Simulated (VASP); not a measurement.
# CdPd (P4/mmm) in VASP: single point with r2SCAN

Aim: the single point of CdPd with r2SCAN.

Everything below comes from runs of VASP 6.6.1. Logs are shortened: lines on timing, memory, paths and dates and some standing lists are left out, and cuts for length are marked.

**1. The cell of the first run**

The structure is tetragonal, space group P4/mmm (No. 123). Conventional cell: a = 3.038 Å, b = 3.038 Å, c = 3.661 Å, α = 90.00°, β = 90.00°, γ = 90.00°. Cd (site symmetry 4/mmm) has 8 Pd at 2.82 Å and 6 Cd at 3.04 to 3.66 Å within 3.7 Å. Within 3.7 Å of Pd (site symmetry 4/mmm) lie 8 Cd at 2.82 Å and 6 Pd at 3.04 to 3.66 Å.

**2. Single point, r2SCAN**

POSCAR

```
CdPd
1.0
    3.0381770978      0.0000000000      0.0000000000
    0.0000000000      3.0381770978      0.0000000000
    0.0000000000      0.0000000000      3.6614026795
Cd Pd
1 1
Direct
    0.0000000000      0.0000000000      0.0000000000
    0.5000000000      0.5000000000      0.5000000000
```

INCAR.step1

```
SYSTEM = CdPd
PREC = Accurate ; ENCUT = 600
ISMEAR = 0 ; SIGMA = 0.1
LREAL = .False. ; LASPH = .True.
NELM = 120 ; NBANDS = 26
GGA = PE ; ALGO = Normal
EDIFF = 1E-5 ; LWAVE = .True.
LCHARG = .False. ; GGA_COMPAT = .False.
```

INCAR.step2

```
SYSTEM = CdPd
PREC = Accurate ; ENCUT = 600
EDIFF = 1E-6 ; ISMEAR = 0
SIGMA = 0.1 ; LREAL = .False.
LASPH = .True. ; NELM = 120
ALGO = Normal ; ISIF = 2
LWAVE = .False. ; LCHARG = .True.
METAGGA = R2SCAN ; LMIXTAU = .True.
LELF = .True. ; LVHAR = .True.
NBANDS = 26 ; ISTART = 1
GGA_COMPAT = .False.
```

KPOINTS

```
regular mesh
0
Gamma
  14 14 12
  0 0 0
```

Potentials or basis: VASP PAW PBE potentials, release 64 (Cd_sv_GW, Pd_sv_GW).

Launch:

```bash
$ cat potpaw_PBE.64/Cd_sv_GW/POTCAR potpaw_PBE.64/Pd_sv_GW/POTCAR > POTCAR
$ cp INCAR.step1 INCAR
$ mpirun -np 1 vasp_std > vasp.out
$ cp INCAR.step2 INCAR
$ mpirun -np 1 vasp_std > vasp.out
```

OUTCAR:

```text
SYSTEM = CdPd
   PREC = Accurate
   ENCUT = 600
   EDIFF = 1E-6
   ISMEAR = 0
   LREAL = .False.
   LASPH = .True.
   NELM = 120
   ISIF = 2
   METAGGA = R2SCAN
   ISTART = 1

 ion  position               nearest neighbor table
   1  0.000  0.000  0.000-
   2  0.500  0.500  0.500-

  LATTYP: Found a simple tetragonal cell.
 ALAT       =     3.0381770978
 C/A-ratio  =     1.2051314198

  Lattice vectors:

 A1 = (   3.0381770978,   0.0000000000,   0.0000000000)
 A2 = (   0.0000000000,   3.0381770978,   0.0000000000)
 A3 = (   0.0000000000,   0.0000000000,   3.6614026795)

Analysis of symmetry for initial positions (statically):
=====================================================================
 Subroutine PRICEL returns:
 Original cell was already a primitive cell.

 Routine SETGRP: Setting up the symmetry group for a
 simple tetragonal supercell.

 Subroutine GETGRP returns: Found 16 space group operations
 (whereof 16 operations were pure point group operations)
 out of a pool of 16 trial point group operations.

The static configuration has the point symmetry D_4h.

Analysis of symmetry for dynamics (positions and initial velocities):
=====================================================================
 Subroutine PRICEL returns:
 Original cell was already a primitive cell.

 Routine SETGRP: Setting up the symmetry group for a
 simple tetragonal supercell.

 Subroutine GETGRP returns: Found 16 space group operations
 (whereof 16 operations were pure point group operations)
 out of a pool of 16 trial point group operations.

The dynamic configuration has the point symmetry D_4h.

 Subroutine INISYM returns: Found 16 space group operations
 (whereof 16 operations are pure point group operations),
 and found     1 'primitive' translations

----------------------------------------------------------------------------------------

                                     Primitive cell

  volume of cell :      33.7967

  direct lattice vectors                    reciprocal lattice vectors
     3.038177098  0.000000000  0.000000000     0.329144736  0.000000000  0.000000000
     0.000000000  3.038177098  0.000000000     0.000000000  0.329144736  0.000000000
[... 78 lines left out ...]
   ICHARG =      0    charge: 1-file 2-atom 10-const
   ISPIN  =      1    spin polarized calculation?
   LNONCOLLINEAR =      F non collinear calculations
   LSORBIT =      F    spin-orbit coupling
   LASPH  =      T    aspherical Exc in radial PAW
   ENCUT  =  600.0 eV  44.10 Ry    6.64 a.u.   6.07  6.07  7.31*2*pi/ulx,y,z
   NELM   =    120;   NELMIN=  2; NELMDL=  0     # of ELM steps
   EDIFF  = 0.1E-05   stopping-criterion for ELM
   LREAL  =      F    real-space projection
   EDIFFG = 0.1E-04   stopping-criterion for IOM
   NSW    =      0    number of steps for IOM
   IBRION =     -1    ionic relax: 0-MD 1-quasi-New 2-CG
   NFREE  =      0    steps in history (QN), initial steepest desc. (CG)
   ISIF   =      2    stress and relaxation
   ISYM   =      2    0-nonsym 1-usesym 2-fastsym
   POTIM  = 0.5000    time-step for ionic-motion
   TEBEG  =    0.0;   TEEND  =   0.0 temperature during run
   PSTRESS=    0.0 pullay stress
   NELECT =      38.0000    total number of electrons
   NUPDOWN=      -1.0000    fix difference up-down
   EMIN   =  10.00;   EMAX   =-10.00  energy-range for DOS
   EFERMI =   0.00;   METHOD = LEGACY
   ISMEAR =     0;   SIGMA  =   0.10  broadening in eV -4-tet -1-fermi 0-gaus
   EFERMI_NEDOS =   21; number of points for ismear=-14 and -15
   IALGO  =     38    algorithm
   IMIX   =      4    mixing-type and parameters
     AMIX     =   0.40;   BMIX     =  1.00
     AMIX_MAG =   1.60;   BMIX_MAG =  1.00
  volume/ion in A,a.u.               =      16.90       114.04
  Fermi-wavevector in a.u.,A,eV,Ry     =   1.702334  3.216945 39.428888  2.897942
  Thomas-Fermi vector in A             =   2.782123
   LORBIT       =      0    0 simple, 1 ext, 2 COOP (PROOUT), +10 PAW based schemes
   METAGGA = R2SCAN    functional components
   LHFCALC =     F    Hartree Fock is set to
   AEXX    =    0.0000 exact exchange contribution
   IVDW    =     0    specifies the selected vdW correction
   LEPSILON=     F    determine dielectric tensor
   LRPA    =     F    only Hartree local field effects (RPA)
 non-spin polarized calculation
 Gauss-broadening in eV      SIGMA  =   0.10
  energy-cutoff  :      600.00
  volume of cell :       33.80
 maximum number of plane-waves:      1168
   NGX = 13   NGY = 13   NGZ = 15

 number of electron      37.9999992 magnetization

 Free energy of the ion-electron system (eV)
  ---------------------------------------------------
  ext. energy  EPLUGINS =         0.00000000
  ---------------------------------------------------
  free energy    TOTEN  =       -42.53303339 eV

  energy without entropy =      -42.53059345  energy(sigma->0) =      -42.53181342

 E-fermi :   7.9392     XC(G=0): -13.5406

 val. band max:        7.9390845958   @ k =   0.2857   0.1429   0.4167
 cond. band min:       7.9504040496   @ k =   0.5000   0.0714   0.2500
 fundamental gap:      0.0113194538
 Fermi energy:         7.9392204812

 k-point     1 :       0.0000    0.0000    0.0000
  band No.  band energies     occupation
      1     -97.7218      2.00000
      2     -78.7720      2.00000
      3     -57.8615      2.00000
      4     -57.8615      2.00000
      5     -57.8342      2.00000
      6     -43.7263      2.00000
[... 685 lines left out ...]
     25      21.5207      0.00000
     26      21.9117      0.00000

 [... further k-points ...]

------------------------ aborting loop because EDIFF is reached ----------------------------------------

  FORCE on cell =-STRESS in cart. coord.  units (eV):
  Direction    XX          YY          ZZ          XY          YZ          ZX
  --------------------------------------------------------------------------------------
  -------------------------------------------------------------------------------------
  Total       -0.1879402     -0.1879402     -0.1842319      0.0000000      0.0000000      0.0000000
  in kB       -8.9095682     -8.9095682     -8.7337686      0.0000000      0.0000000      0.0000000
  external PRESSURE =      -8.8509683 kB  Pullay stress =       0.0000000 kB

 VOLUME and BASIS-vectors are now :
 -----------------------------------------------------------------------------
  energy-cutoff  :      600.00
  volume of cell :       33.80
      direct lattice vectors                 reciprocal lattice vectors
     3.038177098  0.000000000  0.000000000     0.329144736  0.000000000  0.000000000
     0.000000000  3.038177098  0.000000000     0.000000000  0.329144736  0.000000000
     0.000000000  0.000000000  3.661402680     0.000000000  0.000000000  0.273119372

 POSITION                                       TOTAL-FORCE (eV/Angst)
 -----------------------------------------------------------------------------------
      0.00000      0.00000      0.00000         0.000000      0.000000      0.000000
      1.51909      1.51909      1.83070         0.000000      0.000000      0.000000
 -----------------------------------------------------------------------------------
    total drift:                                0.000000      0.000000     -0.000000

  FREE ENERGIE OF THE ION-ELECTRON SYSTEM (eV)
  ---------------------------------------------------
  free  energy   TOTEN  =       -42.5330333856 eV

  energy  without entropy=      -42.5305934461  energy(sigma->0) =      -42.53181342
```

OUTCAR.step1:

```text
SYSTEM = CdPd
   PREC = Accurate
   ENCUT = 600
   ISMEAR = 0
   LREAL = .False.
   LASPH = .True.
[... 918 lines left out ...]
      0.00000      0.00000      0.00000         0.000000      0.000000      0.000000
      1.51909      1.51909      1.83070         0.000000      0.000000      0.000000
 -----------------------------------------------------------------------------------
    total drift:                                0.000000      0.000000     -0.000000

  FREE ENERGIE OF THE ION-ELECTRON SYSTEM (eV)
  ---------------------------------------------------
  free  energy   TOTEN  =        -5.3761641477 eV

  energy  without entropy=       -5.3738164950  energy(sigma->0) =       -5.37499032
```

OSZICAR.step1:

```text
N       E                     dE             d eps       ncg     rms          rms(c)
DAV:   1     0.978970410919E+03    0.97897E+03   -0.23895E+04 13234   0.244E+03
DAV:   2     0.961403025230E+02   -0.88283E+03   -0.84406E+03 13104   0.929E+02
DAV:   3    -0.213492874756E+01   -0.98275E+02   -0.95797E+02 19888   0.368E+02
DAV:   4    -0.629598230382E+01   -0.41611E+01   -0.41407E+01 18748   0.945E+01
DAV:   5    -0.653604995348E+01   -0.24007E+00   -0.24000E+00 20860   0.210E+01    0.470E+01
DAV:   6    -0.568165631189E+01    0.85439E+00   -0.89041E+00 18802   0.397E+01    0.148E+01
DAV:   7    -0.547503064639E+01    0.20663E+00   -0.29275E+00 18752   0.327E+01    0.148E+01
DAV:   8    -0.537612323126E+01    0.98907E-01   -0.33247E-01 18374   0.918E+00    0.129E+00
DAV:   9    -0.537623402371E+01   -0.11079E-03   -0.25903E-02 22046   0.244E+00    0.338E-01
DAV:  10    -0.537620377932E+01    0.30244E-04   -0.67253E-04 20200   0.317E-01    0.257E-01
DAV:  11    -0.537617022439E+01    0.33555E-04   -0.11773E-04 20038   0.211E-01    0.821E-02
DAV:  12    -0.537616414765E+01    0.60767E-05   -0.32512E-05 10924   0.969E-02
   1 F= -.53761641E+01 E0= -.53749903E+01  d E =-.234765E-02
```

It took 4.1 min on 1 thread of Intel Xeon 6975P-C (Granite Rapids), shared host; peak memory 0.47 GiB.

What came out:

```
Free energy            : -42.5330 eV
Pressure               : -0.9 GPa
Band gap on the k mesh : zero (bands 19 and 20 overlap by 5.97 eV)
```

Levels at points of the mesh, in eV from the Fermi level:
```tsv
k point	band 16	band 17	band 18	band 19	band 20	band 21	band 22	band 23
(0.00, 0.00, 0.00)	-3.40	-1.96	-1.96	-1.68	3.18	8.51	8.51	9.38
(0.50, 0.00, 0.00)	-3.64	-3.50	-2.67	-2.16	0.15	10.44	10.46	10.69
(0.50, 0.50, 0.00)	-2.43	-2.43	-1.02	0.05	0.05	4.90	5.56	10.89
(0.00, 0.00, 0.50)	-4.00	-2.60	-2.60	-1.91	-1.77	13.26	13.26	13.95
(0.50, 0.00, 0.50)	-2.21	-1.98	-1.68	-1.31	-0.70	3.25	3.81	14.12
(0.50, 0.50, 0.50)	-4.27	-1.86	-1.01	4.10	5.72	5.72	5.79	5.79
```

Caveat: the PAW data sets were made with another functional, which shifts forces and pressure a little.
